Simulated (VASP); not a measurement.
# La3In in VASP: notebook

The runs below take La3In through electric field gradients, with PBEsol.

All numbers are computed with VASP 6.6.1; they aren't measurements. Logs are shortened: lines on timing, memory, paths and dates and some standing lists are left out, and cuts for length are marked.

**1. The cell of the first run**

It takes space group P4/mmm (No. 123, tetragonal). Conventional cell: a = 5.035 Å, b = 5.035 Å, c = 5.085 Å, α = 90.00°, β = 90.00°, γ = 90.00°. Within 4.7 Å of La (site symmetry mmm) lie 8 La at 3.56 to 3.58 Å and 4 In at 3.58 Å. Within 4.7 Å of La (site symmetry 4/mmm) lie 4 In at 3.56 Å and 8 La at 3.58 Å. In (site symmetry 4/mmm) has 12 La at 3.56 to 3.58 Å within 4.7 Å.

**2. Electric field gradients, PBEsol (equal xx and yy strain of -1 %)**

The input, INCAR:

```
SYSTEM = La3In
ALGO = Normal ; EDIFF = 1E-8
ENCUT = 520 ; GGA = PS
ISIF = 2 ; ISMEAR = -1
LASPH = .True. ; LCHARG = .False.
LEFG = .True. ; LREAL = .False.
LWAVE = .False. ; NBANDS = 31
NELM = 60 ; PREC = Accurate
SIGMA = 0.05
```

The input, KPOINTS:

```
k-points
0
Gamma
  7 7 7
  0 0 0
```

The input, POSCAR:

```
La3In
1.0
    5.0345460000      0.0000000000      0.0000000000
    0.0000000000      5.0345460000      0.0000000000
    0.0000000000      0.0000000000      5.0854000000
La In
3 1
Direct
    0.0000000000      0.5000000000      0.5000000000
    0.5000000000      0.0000000000      0.5000000000
    0.5000000000      0.5000000000      0.0000000000
    0.0000000000      0.0000000000      0.0000000000
```

Potentials or basis: VASP PAW PBE potentials, release 64 (La, In_d).

Launch:

```console
$ cat potpaw_PBE.64/La/POTCAR potpaw_PBE.64/In_d/POTCAR > POTCAR
$ mpirun -np 1 vasp_std > vasp.out
```

OUTCAR:

```text
SYSTEM = La3In
   EDIFF = 1E-8
   ENCUT = 520
   GGA = PS
   ISIF = 2
   ISMEAR = -1
   LASPH = .True.
   LREAL = .False.
   NELM = 60
   PREC = Accurate

 ion  position               nearest neighbor table
   1  0.000  0.500  0.500-   2 3.56   2 3.56   2 3.56   2 3.56   4 3.58   3 3.58   4 3.58   4 3.58
                             4 3.58   3 3.58   3 3.58   3 3.58
   2  0.500  0.000  0.500-   1 3.56   1 3.56   1 3.56   1 3.56   4 3.58   3 3.58   3 3.58   3 3.58
                             4 3.58   4 3.58   4 3.58   3 3.58
   3  0.500  0.500  0.000-   4 3.56   4 3.56   4 3.56   4 3.56   2 3.58   2 3.58   2 3.58   2 3.58
                             1 3.58   1 3.58   1 3.58   1 3.58
   4  0.000  0.000  0.000-   3 3.56   3 3.56   3 3.56   3 3.56   2 3.58   1 3.58   2 3.58   1 3.58
                             2 3.58   1 3.58   2 3.58   1 3.58

  LATTYP: Found a simple tetragonal cell.
 ALAT       =     5.0345460000
 C/A-ratio  =     1.0101010101

  Lattice vectors:

 A1 = (   5.0345460000,   0.0000000000,   0.0000000000)
 A2 = (   0.0000000000,   5.0345460000,   0.0000000000)
 A3 = (   0.0000000000,   0.0000000000,   5.0854000000)

Analysis of symmetry for initial positions (statically):
=====================================================================
 Subroutine PRICEL returns:
 Original cell was already a primitive cell.

 Routine SETGRP: Setting up the symmetry group for a
 simple tetragonal supercell.

 Subroutine GETGRP returns: Found 16 space group operations
 (whereof 16 operations were pure point group operations)
 out of a pool of 16 trial point group operations.

The static configuration has the point symmetry D_4h.

Analysis of symmetry for dynamics (positions and initial velocities):
=====================================================================
 Subroutine PRICEL returns:
 Original cell was already a primitive cell.

 Routine SETGRP: Setting up the symmetry group for a
 simple tetragonal supercell.

 Subroutine GETGRP returns: Found 16 space group operations
 (whereof 16 operations were pure point group operations)
 out of a pool of 16 trial point group operations.

The dynamic configuration has the point symmetry D_4h.

 Subroutine INISYM returns: Found 16 space group operations
 (whereof 16 operations are pure point group operations),
 and found     1 'primitive' translations

----------------------------------------------------------------------------------------

                                     Primitive cell

  volume of cell :     128.8979

  direct lattice vectors                    reciprocal lattice vectors
     5.034546000  0.000000000  0.000000000     0.198627642  0.000000000  0.000000000
     0.000000000  5.034546000  0.000000000     0.000000000  0.198627642  0.000000000
     0.000000000  0.000000000  5.085400000     0.000000000  0.000000000  0.196641365

  length of vectors
     5.034546000  5.034546000  5.085400000     0.198627642  0.198627642  0.196641365

  position of ions in fractional coordinates (direct lattice)
     0.000000000  0.500000000  0.500000000
     0.500000000  0.000000000  0.500000000
     0.500000000  0.500000000  0.000000000
     0.000000000  0.000000000  0.000000000

  ion indices of the primitive-cell ions
   primitive index   ion index
                 1           1
                 2           2
                 3           3
                 4           4

----------------------------------------------------------------------------------------

 KPOINTS: k-points

Automatic generation of k-mesh.
 Grid dimensions read from file:
 generate k-points for:    7    7    7

 Generating k-lattice:

  Cartesian coordinates                     Fractional coordinates (reciprocal lattice)
     0.028375377  0.000000000  0.000000000     0.142857143  0.000000000  0.000000000
     0.000000000  0.028375377  0.000000000     0.000000000  0.142857143  0.000000000
     0.000000000  0.000000000  0.028091624     0.000000000  0.000000000  0.142857143

  Length of vectors
     0.028375377  0.028375377  0.028091624

  Shift w.r.t. Gamma in fractional coordinates (k-lattice)
     0.000000000  0.000000000  0.000000000

 Subroutine IBZKPT returns following result:
 ===========================================

 Found     40 irreducible k-points:

 Following reciprocal coordinates:
            Coordinates               Weight
  0.000000  0.000000  0.000000      1.000000
  0.142857  0.000000  0.000000      4.000000
  0.285714  0.000000  0.000000      4.000000
  0.428571  0.000000  0.000000      4.000000
  0.142857  0.142857  0.000000      4.000000
  0.285714  0.142857  0.000000      8.000000
[... 16 lines left out ...]
  0.285714  0.000000  0.285714      8.000000
  0.428571  0.000000  0.285714      8.000000
 [... further k-points ...]
   k-points           NKPTS =     40   k-points in BZ     NKDIM =     40   number of bands    NBANDS=     31
   number of dos      NEDOS =    301   number of ions     NIONS =      4
   total plane-waves  NPLWV =  64000
   dimension x,y,z NGX =    40 NGY =   40 NGZ =   40
   dimension x,y,z NGXF=    80 NGYF=   80 NGZF=   80
   ions per type =               3   1
   NGX,Y,Z   is equivalent  to a cutoff of  13.21, 13.21, 13.08 a.u.
   NGXF,Y,Z  is equivalent  to a cutoff of  26.42, 26.42, 26.15 a.u.
 SYSTEM =  La3In
   PREC   = accura    normal or accurate (medium, high low for compatibility)
   ISTART =      0    job   : 0-new  1-cont  2-samecut
   ICHARG =      2    charge: 1-file 2-atom 10-const
   ISPIN  =      1    spin polarized calculation?
   LNONCOLLINEAR =      F non collinear calculations
   LSORBIT =      F    spin-orbit coupling
   LASPH  =      T    aspherical Exc in radial PAW
   ENCUT  =  520.0 eV  38.22 Ry    6.18 a.u.   9.36  9.36  9.46*2*pi/ulx,y,z
   NELM   =     60;   NELMIN=  2; NELMDL= -5     # of ELM steps
   EDIFF  = 0.1E-07   stopping-criterion for ELM
   LREAL  =      F    real-space projection
   EDIFFG = 0.1E-06   stopping-criterion for IOM
   NSW    =      0    number of steps for IOM
   IBRION =     -1    ionic relax: 0-MD 1-quasi-New 2-CG
   NFREE  =      0    steps in history (QN), initial steepest desc. (CG)
   ISIF   =      2    stress and relaxation
   ISYM   =      2    0-nonsym 1-usesym 2-fastsym
   POTIM  = 0.5000    time-step for ionic-motion
   TEBEG  =    0.0;   TEEND  =   0.0 temperature during run
   PSTRESS=    0.0 pullay stress
   NELECT =      46.0000    total number of electrons
   NUPDOWN=      -1.0000    fix difference up-down
   EMIN   =  10.00;   EMAX   =-10.00  energy-range for DOS
   EFERMI =   0.00;   METHOD = LEGACY
   ISMEAR =    -1;   SIGMA  =   0.05  broadening in eV -4-tet -1-fermi 0-gaus
   EFERMI_NEDOS =   21; number of points for ismear=-14 and -15
   IALGO  =     38    algorithm
   IMIX   =      4    mixing-type and parameters
     AMIX     =   0.40;   BMIX     =  1.00
     AMIX_MAG =   1.60;   BMIX_MAG =  1.00
  volume/ion in A,a.u.               =      32.22       217.46
  Fermi-wavevector in a.u.,A,eV,Ry     =   1.161214  2.194376 18.346334  1.348418
  Thomas-Fermi vector in A             =   2.297788
   LORBIT       =      0    0 simple, 1 ext, 2 COOP (PROOUT), +10 PAW based schemes
   GGA     = PS    functional components
   LHFCALC =     F    Hartree Fock is set to
   AEXX    =    0.0000 exact exchange contribution
   IVDW    =     0    specifies the selected vdW correction
   LEPSILON=     F    determine dielectric tensor
   LRPA    =     F    only Hartree local field effects (RPA)
 non-spin polarized calculation
  energy-cutoff  :      520.00
  volume of cell :      128.90
 maximum number of plane-waves:      3497
 NGX is ok and might be reduce to    40
   NGX = 19   NGY = 19   NGZ = 19

 number of electron      46.0000004 magnetization

 Free energy of the ion-electron system (eV)
  ---------------------------------------------------
  ext. energy  EPLUGINS =         0.00000000
  ---------------------------------------------------
  free energy    TOTEN  =       -20.31882119 eV

  energy without entropy =      -20.27101150  energy(sigma->0) =      -20.29491634

 E-fermi :   8.1598     XC(G=0): -10.0946

 val. band max:        8.1532760575   @ k =   0.4286   0.4286   0.1429
 cond. band min:       8.1631954976   @ k =   0.4286   0.1429   0.4286
 fundamental gap:      0.0099194401
 Fermi energy:         8.1597523104

 k-point     1 :       0.0000    0.0000    0.0000
  band No.  band energies     occupation
      1     -24.6580      2.00000
      2     -24.3260      2.00000
      3     -24.3206      2.00000
      4      -8.9109      2.00000
      5      -8.9068      2.00000
      6      -8.9068      2.00000
[... 23 lines left out ...]
     30      10.0816      0.00000
     31      10.0946      0.00000

 k-point     2 :       0.1429    0.0000    0.0000
  band No.  band energies     occupation
      1     -24.6435      2.00000
      2     -24.3375      2.00000
      3     -24.3241      2.00000
      4      -8.8768      2.00000
      5      -8.8716      2.00000
      6      -8.8553      2.00000
[... 23 lines left out ...]
     30      10.0646      0.00000
     31      10.1126      0.00000

 k-point     3 :       0.2857    0.0000    0.0000
  band No.  band energies     occupation
      1     -24.6039      2.00000
      2     -24.3783      2.00000
      3     -24.3237      2.00000
      4      -8.7874      2.00000
      5      -8.7788      2.00000
      6      -8.7047      2.00000
[... 23 lines left out ...]
     30      10.0337      0.00000
     31      10.0699      0.00000

 k-point     4 :       0.4286    0.0000    0.0000
  band No.  band energies     occupation
      1     -24.5560      2.00000
      2     -24.4274      2.00000
      3     -24.3232      2.00000
      4      -8.6938      2.00000
      5      -8.6804      2.00000
      6      -8.4718      2.00000
[... 635 lines left out ...]
     30       9.9586      0.00000
     31      10.0444      0.00000

 k-point    23 :       0.2857    0.0000    0.2857
  band No.  band energies     occupation
      1     -24.5591      2.00000
      2     -24.3920      2.00000
      3     -24.3547      2.00000
      4      -8.8805      2.00000
      5      -8.6474      2.00000
      6      -8.4548      2.00000
[... 23 lines left out ...]
     30       9.8360      0.00000
     31      10.0586      0.00000

 k-point    24 :       0.4286    0.0000    0.2857
  band No.  band energies     occupation
      1     -24.5147      2.00000
      2     -24.4266      2.00000
      3     -24.3644      2.00000
      4      -8.8260      2.00000
      5      -8.6413      2.00000
      6      -8.5261      2.00000
[... 23 lines left out ...]
     30       9.9843      0.00000
     31      10.0012      0.00000

 [... further k-points ...]

------------------------ aborting loop because EDIFF is reached ----------------------------------------

  FORCE on cell =-STRESS in cart. coord.  units (eV):
  Direction    XX          YY          ZZ          XY          YZ          ZX
  --------------------------------------------------------------------------------------
  -------------------------------------------------------------------------------------
  Total       -1.5067777     -1.5067777     -1.7286806      0.0000000      0.0000000     -0.0000000
  in kB      -18.7289758    -18.7289758    -21.4871891      0.0000000      0.0000000     -0.0000000
  external PRESSURE =     -19.6483802 kB  Pullay stress =       0.0000000 kB

 VOLUME and BASIS-vectors are now :
 -----------------------------------------------------------------------------
  energy-cutoff  :      520.00
  volume of cell :      128.90
      direct lattice vectors                 reciprocal lattice vectors
     5.034546000  0.000000000  0.000000000     0.198627642  0.000000000  0.000000000
     0.000000000  5.034546000  0.000000000     0.000000000  0.198627642  0.000000000
     0.000000000  0.000000000  5.085400000     0.000000000  0.000000000  0.196641365

 POSITION                                       TOTAL-FORCE (eV/Angst)
 -----------------------------------------------------------------------------------
      0.00000      2.51727      2.54270         0.000000      0.000000      0.000000
      2.51727      0.00000      2.54270         0.000000      0.000000      0.000000
      2.51727      2.51727      0.00000         0.000000      0.000000      0.000000
      0.00000      0.00000      0.00000         0.000000      0.000000      0.000000
 -----------------------------------------------------------------------------------
    total drift:                                0.000000     -0.000000     -0.000000

  FREE ENERGIE OF THE ION-ELECTRON SYSTEM (eV)
  ---------------------------------------------------
  free  energy   TOTEN  =       -20.3188211865 eV

  energy  without entropy=      -20.2710115020  energy(sigma->0) =      -20.29491634

 Electric field gradients (V/A^2)
---------------------------------------------------------------------
 ion       V_xx      V_yy      V_zz      V_xy      V_xz      V_yz
---------------------------------------------------------------------
   1     135.507   -65.379   -70.127     0.000     0.000    -0.000
   2     -65.379   135.507   -70.127    -0.000     0.000     0.000
   3     -72.455   -72.455   144.909    -0.000    -0.000    -0.000
   4      -1.847    -1.847     3.694    -0.000    -0.000    -0.000
---------------------------------------------------------------------

 Electric field gradients after diagonalization (V/A^2)
 (convention: |V_zz| > |V_xx| > |V_yy|)
----------------------------------------------------------------------
 ion       V_xx      V_yy      V_zz     asymmetry (V_yy - V_xx)/ V_zz
----------------------------------------------------------------------
   1     -70.127   -65.379   135.507       0.035
   2     -70.127   -65.379   135.507       0.035
   3     -72.455   -72.455   144.909       0.000
   4      -1.847    -1.847     3.694       0.000
----------------------------------------------------------------------

           NMR quadrupolar parameters

 Cq : quadrupolar parameter    Cq=e*Q*V_zz/h
 eta: asymmetry parameters     (V_yy - V_xx)/ V_zz
 Q  : nuclear electric quadrupole moment in mb (millibarn)
----------------------------------------------------------------------
 ion       Cq(MHz)       eta       Q (mb)
----------------------------------------------------------------------
   1       0.328       0.035       1.000
   2       0.328       0.035       1.000
   3       0.350       0.000       1.000
   4       0.009       0.000       1.000
----------------------------------------------------------------------
```

It took 2.2 min on 1 thread of Intel Xeon 6975P-C (Granite Rapids), shared host; peak memory 0.35 GiB.

What came out:

| Item | Value |
| --- | --- |
| Free energy | -20.3188 eV |
| Pressure | -2.0 GPa |
| Band gap on the k mesh | zero (bands 23 and 24 overlap by 1.06 eV) |
| Largest electric field gradient by atom | La +135.5, +144.9 (each value once); In +3.7 V/Å² |

Stress tensor (GPa, compression positive):
```
-1.87  0.00  0.00
 0.00 -1.87  0.00
 0.00  0.00 -2.15
```

Electric field gradients, principal values (V/Å²):
```tsv
atom	least	middle	greatest (by size)
1 La	-65.379	-70.127	135.507
2 La	-65.379	-70.127	135.507
3 La	-72.455	-72.455	144.909
4 In	-1.847	-1.847	3.694
```

Caveat: the cell differs from its parent crystal (equal xx and yy strain of -1 %); without QUAD_EFG the Cq values of the log hold for a quadrupole moment of 1 mb, not for the nuclei; the PAW data sets were made with another functional, which shifts forces and pressure a little; spin-orbit coupling is left out, which moves the levels of the heavy elements.

**3. Electric field gradients, PBEsol (equal xx and yy strain of +2 %)**

The input, INCAR:

```
PREC = Accurate ; ENCUT = 520
EDIFF = 1E-8 ; ISMEAR = -1
SIGMA = 0.05 ; LREAL = False
LASPH = True ; NELM = 80
ALGO = Normal ; ISIF = 2
LWAVE = False ; LCHARG = False
GGA = PS ; LEFG = True
NBANDS = 31
```

The input, KPOINTS:

```
Automatic mesh
0
Gamma
  7 7 7
```

Edit POSCAR of step 2 so:

```diff
@@ -2,4 +2,4 @@
 1.0
-    5.0345460000      0.0000000000      0.0000000000
-    0.0000000000      5.0345460000      0.0000000000
+    5.1871080000      0.0000000000      0.0000000000
+    0.0000000000      5.1871080000      0.0000000000
     0.0000000000      0.0000000000      5.0854000000
```

Potentials or basis: VASP PAW PBE potentials, release 64 (La, In_d).

Launch:

```console
$ cat potpaw_PBE.64/La/POTCAR potpaw_PBE.64/In_d/POTCAR > POTCAR
$ mpirun -np 1 vasp_std > vasp.out
```

OUTCAR:

```text
PREC = Accurate
   ENCUT = 520
   EDIFF = 1E-8
   ISMEAR = -1
   LREAL = False
   LASPH = True
   NELM = 80
   ISIF = 2
   GGA = PS

 ion  position               nearest neighbor table
   1  0.000  0.500  0.500-   3 3.63   4 3.63   3 3.63   4 3.63   4 3.63   4 3.63   3 3.63   3 3.63
                             2 3.67   2 3.67   2 3.67   2 3.67
   2  0.500  0.000  0.500-   3 3.63   4 3.63   3 3.63   4 3.63   3 3.63   3 3.63   4 3.63   4 3.63
                             1 3.67   1 3.67   1 3.67   1 3.67
   3  0.500  0.500  0.000-   1 3.63   2 3.63   1 3.63   2 3.63   2 3.63   2 3.63   1 3.63   1 3.63
                             4 3.67   4 3.67   4 3.67   4 3.67
   4  0.000  0.000  0.000-   1 3.63   2 3.63   1 3.63   2 3.63   1 3.63   1 3.63   2 3.63   2 3.63
                             3 3.67   3 3.67   3 3.67   3 3.67

  LATTYP: Found a simple tetragonal cell.
 ALAT       =     5.1871080000
[... 1050 lines left out ...]
   2     -67.295   125.492   -58.197    -0.000    -0.000     0.000
   3     -53.700   -53.700   107.400    -0.000    -0.000     0.000
   4       3.731     3.731    -7.461    -0.000    -0.000     0.000
---------------------------------------------------------------------

 Electric field gradients after diagonalization (V/A^2)
 (convention: |V_zz| > |V_xx| > |V_yy|)
----------------------------------------------------------------------
 ion       V_xx      V_yy      V_zz     asymmetry (V_yy - V_xx)/ V_zz
----------------------------------------------------------------------
   1     -67.295   -58.197   125.492       0.072
   2     -67.295   -58.197   125.492       0.072
   3     -53.700   -53.700   107.400       0.000
   4       3.731     3.731    -7.461       0.000
----------------------------------------------------------------------

           NMR quadrupolar parameters

 Cq : quadrupolar parameter    Cq=e*Q*V_zz/h
 eta: asymmetry parameters     (V_yy - V_xx)/ V_zz
 Q  : nuclear electric quadrupole moment in mb (millibarn)
----------------------------------------------------------------------
 ion       Cq(MHz)       eta       Q (mb)
----------------------------------------------------------------------
   1       0.303       0.072       1.000
   2       0.303       0.072       1.000
   3       0.260       0.000       1.000
   4      -0.018       0.000       1.000
----------------------------------------------------------------------
```

Wall time 2.7 min (1 thread of Intel Xeon 6975P-C (Granite Rapids), shared host); peak memory 0.35 GiB.

What came out:

* Free energy: -20.1713 eV
* Pressure: -3.9 GPa
* Band gap on the k mesh: zero (bands 23 and 24 overlap by 0.90 eV)
* Largest electric field gradient by atom: La +125.5, +107.4 (each value once); In -7.5 V/Å²

Electric field gradients, principal values (V/Å²):
| atom | least | middle | greatest (by size) |
| --- | --- | --- | --- |
| 1 La | -58.197 | -67.295 | 125.492 |
| 2 La | -58.197 | -67.295 | 125.492 |
| 3 La | -53.700 | -53.700 | 107.400 |
| 4 In | 3.731 | 3.731 | -7.461 |

Caveat: the cell differs from its parent crystal (equal xx and yy strain of +2 %); the cell stands under tension; without QUAD_EFG the Cq values of the log hold for a quadrupole moment of 1 mb, not for the nuclei; the PAW data sets were made with another functional, which shifts forces and pressure a little; spin-orbit coupling is left out, which moves the levels of the heavy elements.

[end of part 1 of 2]

The gap in the log of VASP goes by the Fermi energy; the results here count the filled bands.